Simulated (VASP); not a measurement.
# Be3Pd (I4/mmm) in VASP: single point with PBEsol

Aim: the single point of Be3Pd with PBEsol.

Everything below comes from runs of VASP 6.6.1. Logs are shortened: lines on timing, memory, paths and dates and some standing lists are left out, and cuts for length are marked.

## 1. The cell of the first run

Symmetry: I4/mmm, No. 139, tetragonal system. The conventional cell has a = 3.294 Å, b = 3.294 Å, c = 7.146 Å, α = 90.00°, β = 90.00°, γ = 90.00°. Within 3.1 Å of Be (site symmetry -4m2) lie 8 Be at 2.33 to 2.43 Å and 4 Pd at 2.43 Å. Be (site symmetry 4/mmm) has 4 Pd at 2.33 Å and 8 Be at 2.43 Å within 3.1 Å. Pd (site symmetry 4/mmm) has 12 Be at 2.33 to 2.43 Å within 3.1 Å.

## 2. Single point, PBEsol

The input, INCAR:

```
SYSTEM = Be3Pd
  PREC = Accurate
  ENCUT = 600
  EDIFF = 1E-6
  ISMEAR = -1
  SIGMA = 0.05
  LREAL = .False.
  LASPH = .True.
  NELM = 120
  ALGO = Normal
  ISIF = 2
  LWAVE = .False.
  LCHARG = .True.
  GGA = PS
  LELF = .True.
  LVHAR = .True.
  NBANDS = 16
  GGA_COMPAT = .False.
```

The input, KPOINTS:

```
Automatic mesh
0
Gamma
  7 7 7
  0 0 0
```

The input, POSCAR:

```
Be3Pd
1.0
   -1.6471469880      1.6471469880      3.5731726831
    1.6471469880     -1.6471469880      3.5731726831
    1.6471469880      1.6471469880     -3.5731726831
Be Pd
3 1
Direct
    0.7500000000      0.2500000000      0.5000000000
    0.2500000000      0.7500000000      0.5000000000
    0.5000000000      0.5000000000      0.0000000000
    0.0000000000      0.0000000000      0.0000000000
```

Potentials or basis: VASP PAW PBE potentials, release 64 (Be, Pd).

Command:

```sh
> cat potpaw_PBE.64/Be/POTCAR potpaw_PBE.64/Pd/POTCAR > POTCAR
> mpirun -np 1 vasp_std > vasp.out
```

OUTCAR:

```text
SYSTEM = Be3Pd
   PREC = Accurate
   ENCUT = 600
   EDIFF = 1E-6
   ISMEAR = -1
   LREAL = .False.
   LASPH = .True.
   NELM = 120
   ISIF = 2
   GGA = PS

 ion  position               nearest neighbor table
   1  0.750  0.250  0.500-   2 2.33   2 2.33   2 2.33   2 2.33   4 2.43   4 2.43   4 2.43   4 2.43

   2  0.250  0.750  0.500-   1 2.33   1 2.33   1 2.33   1 2.33   4 2.43   4 2.43   4 2.43   4 2.43

   3  0.500  0.500  0.000-   4 2.33   4 2.33   4 2.33   4 2.33
   4  0.000  0.000  0.000-   3 2.33   3 2.33   3 2.33   3 2.33   2 2.43   1 2.43   2 2.43   2 2.43
                             1 2.43   1 2.43   2 2.43   1 2.43

  LATTYP: Found a body centered tetragonal cell.
 ALAT       =     3.2942939760
 C/A-ratio  =     2.1693101521

  Lattice vectors:

 A1 = (  -1.6471469880,   1.6471469880,   3.5731726831)
 A2 = (   1.6471469880,  -1.6471469880,   3.5731726831)
 A3 = (   1.6471469880,   1.6471469880,  -3.5731726831)

Analysis of symmetry for initial positions (statically):
=====================================================================
 Subroutine PRICEL returns:
 Original cell was already a primitive cell.

 Routine SETGRP: Setting up the symmetry group for a
 body centered tetragonal supercell.

 Subroutine GETGRP returns: Found 16 space group operations
 (whereof 16 operations were pure point group operations)
 out of a pool of 16 trial point group operations.

The static configuration has the point symmetry D_4h.

Analysis of symmetry for dynamics (positions and initial velocities):
=====================================================================
 Subroutine PRICEL returns:
 Original cell was already a primitive cell.

 Routine SETGRP: Setting up the symmetry group for a
 body centered tetragonal supercell.

 Subroutine GETGRP returns: Found 16 space group operations
 (whereof 16 operations were pure point group operations)
 out of a pool of 16 trial point group operations.

The dynamic configuration has the point symmetry D_4h.

 Subroutine INISYM returns: Found 16 space group operations
 (whereof 16 operations are pure point group operations),
 and found     1 'primitive' translations

----------------------------------------------------------------------------------------

                                     Primitive cell

  volume of cell :      38.7774

  direct lattice vectors                    reciprocal lattice vectors
    -1.647146988  1.647146988  3.573172683     0.000000000  0.303555180  0.139931664
     1.647146988 -1.647146988  3.573172683     0.303555180  0.000000000  0.139931664
     1.647146988  1.647146988 -3.573172683     0.303555180  0.303555180  0.000000000

  length of vectors
     4.265413160  4.265413160  4.265413160     0.334255318  0.334255318  0.429291852

  position of ions in fractional coordinates (direct lattice)
     0.750000000  0.250000000  0.500000000
     0.250000000  0.750000000  0.500000000
     0.500000000  0.500000000  0.000000000
     0.000000000  0.000000000  0.000000000

  ion indices of the primitive-cell ions
   primitive index   ion index
                 1           1
                 2           2
                 3           3
                 4           4

----------------------------------------------------------------------------------------

 KPOINTS: Automatic mesh

Automatic generation of k-mesh.
 Grid dimensions read from file:
 generate k-points for:    7    7    7

 Generating k-lattice:

  Cartesian coordinates                     Fractional coordinates (reciprocal lattice)
     0.000000000  0.043365026  0.019990238     0.142857143  0.000000000 -0.000000000
     0.043365026  0.000000000  0.019990238     0.000000000  0.142857143 -0.000000000
     0.043365026  0.043365026  0.000000000     0.000000000  0.000000000  0.142857143

  Length of vectors
     0.047750760  0.047750760  0.061327407

  Shift w.r.t. Gamma in fractional coordinates (k-lattice)
     0.000000000  0.000000000  0.000000000

 Subroutine IBZKPT returns following result:
 ===========================================

 Found     40 irreducible k-points:

 Following reciprocal coordinates:
            Coordinates               Weight
  0.000000  0.000000  0.000000      1.000000
  0.142857  0.000000 -0.000000      8.000000
  0.285714  0.000000 -0.000000      8.000000
  0.428571  0.000000  0.000000      8.000000
  0.142857  0.142857  0.000000      8.000000
  0.285714  0.142857 -0.000000     16.000000
[... 16 lines left out ...]
 -0.142857  0.285714  0.142857      8.000000
 -0.428571  0.428571  0.142857      8.000000
 [... further k-points ...]
   k-points           NKPTS =     40   k-points in BZ     NKDIM =     40   number of bands    NBANDS=     16
   number of dos      NEDOS =    301   number of ions     NIONS =      4
   total plane-waves  NPLWV =  46656
   dimension x,y,z NGX =    36 NGY =   36 NGZ =   36
   dimension x,y,z NGXF=    72 NGYF=   72 NGZF=   72
   ions per type =               3   1
   NGX,Y,Z   is equivalent  to a cutoff of  14.03, 14.03, 14.03 a.u.
   NGXF,Y,Z  is equivalent  to a cutoff of  28.06, 28.06, 28.06 a.u.
 SYSTEM =  Be3Pd
   PREC   = accura    normal or accurate (medium, high low for compatibility)
   ISTART =      0    job   : 0-new  1-cont  2-samecut
   ICHARG =      2    charge: 1-file 2-atom 10-const
   ISPIN  =      1    spin polarized calculation?
   LNONCOLLINEAR =      F non collinear calculations
   LSORBIT =      F    spin-orbit coupling
   LASPH  =      T    aspherical Exc in radial PAW
   ENCUT  =  600.0 eV  44.10 Ry    6.64 a.u.   8.52  8.52  8.52*2*pi/ulx,y,z
   NELM   =    120;   NELMIN=  2; NELMDL= -5     # of ELM steps
   EDIFF  = 0.1E-05   stopping-criterion for ELM
   LREAL  =      F    real-space projection
   EDIFFG = 0.1E-04   stopping-criterion for IOM
   NSW    =      0    number of steps for IOM
   IBRION =     -1    ionic relax: 0-MD 1-quasi-New 2-CG
   NFREE  =      0    steps in history (QN), initial steepest desc. (CG)
   ISIF   =      2    stress and relaxation
   ISYM   =      2    0-nonsym 1-usesym 2-fastsym
   POTIM  = 0.5000    time-step for ionic-motion
   TEBEG  =    0.0;   TEEND  =   0.0 temperature during run
   PSTRESS=    0.0 pullay stress
   NELECT =      16.0000    total number of electrons
   NUPDOWN=      -1.0000    fix difference up-down
   EMIN   =  10.00;   EMAX   =-10.00  energy-range for DOS
   EFERMI =   0.00;   METHOD = LEGACY
   ISMEAR =    -1;   SIGMA  =   0.05  broadening in eV -4-tet -1-fermi 0-gaus
   EFERMI_NEDOS =   21; number of points for ismear=-14 and -15
   IALGO  =     38    algorithm
   IMIX   =      4    mixing-type and parameters
     AMIX     =   0.40;   BMIX     =  1.00
     AMIX_MAG =   1.60;   BMIX_MAG =  1.00
  volume/ion in A,a.u.               =       9.69        65.42
  Fermi-wavevector in a.u.,A,eV,Ry     =   1.218770  2.303142 20.210114  1.485401
  Thomas-Fermi vector in A             =   2.354046
   LORBIT       =      0    0 simple, 1 ext, 2 COOP (PROOUT), +10 PAW based schemes
   GGA     = PS    functional components
   LHFCALC =     F    Hartree Fock is set to
   AEXX    =    0.0000 exact exchange contribution
   IVDW    =     0    specifies the selected vdW correction
   LEPSILON=     F    determine dielectric tensor
   LRPA    =     F    only Hartree local field effects (RPA)
 non-spin polarized calculation
  energy-cutoff  :      600.00
  volume of cell :       38.78
 maximum number of plane-waves:      1323
 NGX is ok and might be reduce to    36
   NGX = 17   NGY = 17   NGZ = 17

 number of electron      16.0000000 magnetization

 Free energy of the ion-electron system (eV)
  ---------------------------------------------------
  ext. energy  EPLUGINS =         0.00000000
  ---------------------------------------------------
  free energy    TOTEN  =       -19.32786849 eV

  energy without entropy =      -19.31884765  energy(sigma->0) =      -19.32335807

 E-fermi :   8.2850     XC(G=0): -11.6278

 val. band max:        8.2730913048   @ k =   0.4286   0.2857   0.0000
 cond. band min:       8.3465559613   @ k =  -0.2857  -0.2857   0.1429
 fundamental gap:      0.0734646565
 Fermi energy:         8.2850039446

 k-point     1 :       0.0000    0.0000    0.0000
  band No.  band energies     occupation
      1      -1.8225      2.00000
      2       2.9513      2.00000
      3       3.3218      2.00000
      4       3.7364      2.00000
      5       3.7364      2.00000
      6       4.7165      2.00000
[... 8 lines left out ...]
     15      16.6563      0.00000
     16      19.9265      0.00000

 k-point     2 :       0.1429    0.0000   -0.0000
  band No.  band energies     occupation
      1      -1.5191      2.00000
      2       2.9835      2.00000
      3       3.1654      2.00000
      4       3.5552      2.00000
      5       3.8411      2.00000
      6       4.4422      2.00000
[... 8 lines left out ...]
     15      17.1487      0.00000
     16      18.6366      0.00000

 k-point     3 :       0.2857    0.0000   -0.0000
  band No.  band energies     occupation
      1      -0.6575      2.00000
      2       2.4681      2.00000
      3       2.9125      2.00000
      4       3.8258      2.00000
      5       3.9696      2.00000
      6       4.1919      2.00000
[... 8 lines left out ...]
     15      17.2328      0.00000
     16      19.5554      0.00000

 k-point     4 :       0.4286    0.0000    0.0000
  band No.  band energies     occupation
      1       0.5064      2.00000
      2       2.0504      2.00000
      3       2.4798      2.00000
      4       3.4929      2.00000
      5       4.1954      2.00000
      6       4.3960      2.00000
[... 8 lines left out ...]
     15      18.1650      0.00000
     16      19.1911      0.00000
[... 324 lines left out ...]
 k-point    22 :      -0.2857    0.2857    0.1429
  band No.  band energies     occupation
      1       0.4601      2.00000
      2       2.0917      2.00000
      3       2.7584      2.00000
      4       3.5466      2.00000
      5       3.9930      2.00000
      6       4.5543      2.00000
[... 8 lines left out ...]
     15      19.0476      0.00000
     16      20.1360      0.00000

 k-point    23 :      -0.1429    0.2857    0.1429
  band No.  band energies     occupation
      1       0.2799      2.00000
      2       1.9490      2.00000
      3       2.6276      2.00000
      4       3.5302      2.00000
      5       4.2904      2.00000
      6       4.4625      2.00000
[... 8 lines left out ...]
     15      17.9816      0.00000
     16      20.2829      0.00000

 k-point    24 :      -0.4286    0.4286    0.1429
  band No.  band energies     occupation
      1       1.6907      2.00000
      2       2.0510      2.00000
      3       3.0785      2.00000
      4       3.7736      2.00000
      5       3.8548      2.00000
      6       4.7010      2.00000
[... 8 lines left out ...]
     15      19.4769      0.00000
     16      20.3087      0.00000

 [... further k-points ...]

------------------------ aborting loop because EDIFF is reached ----------------------------------------

  FORCE on cell =-STRESS in cart. coord.  units (eV):
  Direction    XX          YY          ZZ          XY          YZ          ZX
  --------------------------------------------------------------------------------------
  -------------------------------------------------------------------------------------
  Total        0.1165989      0.1165989     -0.0669682      0.0000000     -0.0000000      0.0000000
  in kB        4.8175498      4.8175498     -2.7669443      0.0000000     -0.0000000      0.0000000
  external PRESSURE =       2.2893851 kB  Pullay stress =       0.0000000 kB

 VOLUME and BASIS-vectors are now :
 -----------------------------------------------------------------------------
  energy-cutoff  :      600.00
  volume of cell :       38.78
      direct lattice vectors                 reciprocal lattice vectors
    -1.647146988  1.647146988  3.573172683     0.000000000  0.303555180  0.139931664
     1.647146988 -1.647146988  3.573172683     0.303555180  0.000000000  0.139931664
     1.647146988  1.647146988 -3.573172683     0.303555180  0.303555180  0.000000000

 POSITION                                       TOTAL-FORCE (eV/Angst)
 -----------------------------------------------------------------------------------
      0.00000      1.64715      1.78659        -0.000000      0.000000      0.000000
      1.64715      0.00000      1.78659         0.000000     -0.000000     -0.000000
      0.00000      0.00000      3.57317         0.000000     -0.000000     -0.000000
      0.00000      0.00000      0.00000         0.000000     -0.000000     -0.000000
 -----------------------------------------------------------------------------------
    total drift:                               -0.000000      0.000000      0.000000

  FREE ENERGIE OF THE ION-ELECTRON SYSTEM (eV)
  ---------------------------------------------------
  free  energy   TOTEN  =       -19.3278684868 eV

  energy  without entropy=      -19.3188476530  energy(sigma->0) =      -19.32335807
```

Run time: 51 s. Hardware: 1 thread of Intel Xeon 8481C, shared host; peak memory 0.22 GiB.

What came out:

- Free energy: -19.3279 eV
- Pressure: 0.2 GPa
- Band gap on the k mesh: zero (bands 8 and 9 overlap by 4.67 eV)

Caveat: the PAW data sets were made with another functional, which shifts forces and pressure a little.

The gap in the log of VASP goes by the Fermi energy; the results here count the filled bands.